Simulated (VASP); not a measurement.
## OsI: energy above the lowest point against volume scale, fitted and tested on a withheld row

System: OsI, 1 Os and 1 I in the cell, space group Pm-3m. From the study “OsI: structure and properties in VASP”.

Method: AM05; plane waves and PAW (Os, I); invented cell; AM05; plane waves and PAW (Os, I); invented cell (VASP 6.6.1). Settings shared by all rows: PAW datasets (Os, I), PAW release PBE 64, 7×7×7 k-mesh, ENCUT 400 eV, ISMEAR -1, SIGMA 0.05 eV. Spin-orbit coupling is left out, and with elements this heavy it would split and shift bands near the Fermi level. The k-sampling is coarse for a metal, so the Fermi level, pressures and the shape of the cell carry errors. With an odd electron count and no spin the cell is a metal by construction. All values are for a static lattice at zero temperature.

Results; the value marked ? is withheld:

```tsv
volume scale	energy above the lowest point (meV/atom)
0.94	42.06
0.96	?
0.98	4.33
1	0.00
1.02	3.72
1.04	14.41
1.06	31.41
```

Q: Choose a law, fit it, and give the withheld energy above the lowest point (volume scale = 0.96).

**Law.** Energy against volume follows the Birch–Murnaghan form, which is a polynomial in the Eulerian strain: third order, a cubic in t = (V/1)^(−2/3) − 1. In symbols, E = c0 + c1 t + c2 t² + c3 t³, with energy above the lowest point in meV/atom.

**Fit.** Least squares on 6 rows gives c0 = -0.016174, c1 = 11.3784, c2 = 22656.3 and c3 = 18919.6.

```tsv
volume scale	t	computed	fit	computed − fit
0.94	0.042113	42.06	42.057	0.003
0.98	0.01356	4.33	4.351	-0.021
1	0	0.00	-0.016	0.016
1.02	-0.013115	3.72	3.689	0.031
1.04	-0.025808	14.41	14.456	-0.046
1.06	-0.038101	31.41	31.394	0.016
```

The slope vanishes at t = -2.51e-4, so the minimum lies at V = 1 × (1 + t)^(−3/2) = 1.

**Prediction.** At volume scale = 0.96, t = 0.027588, so the law predicts 17.939 meV/atom. The computed value is 17.94 meV/atom, within one unit of its last digit of the prediction. The row lies between fitted rows, so this is an interpolation. The miss is of the size of the rounding of the printed values.

Wall times in the study that this comes from, which may hold more runs than are used here (VASP, SCF, AM05, OsI, 2 atoms, k-mesh 7×7×7, cutoff 400 eV): 7 runs, 4.8 to 7.2 s each, on 1 MPI rank of Intel Xeon Platinum 8488C (Sapphire Rapids), shared host.

[Lines on the potential files, build, host, timing and source positions are cut from VASP's logs without a mark.]

[Logs are printed without paths, hosts, clocks, repeated set-up lines and the standing remarks that a program may print on its own settings, such as how far it seeks lower states.]

[Hosts, paths, dates, database ids (printed as entryN), source tags and the programs' standing remarks are cut or masked in the printed files.]

[A measured line is paired with the nearest computed mode of its activity, which favours agreement.]

[In band tables of VASP the shares of atoms and orbitals are scaled to a sum of 1 inside the atoms' spheres.]
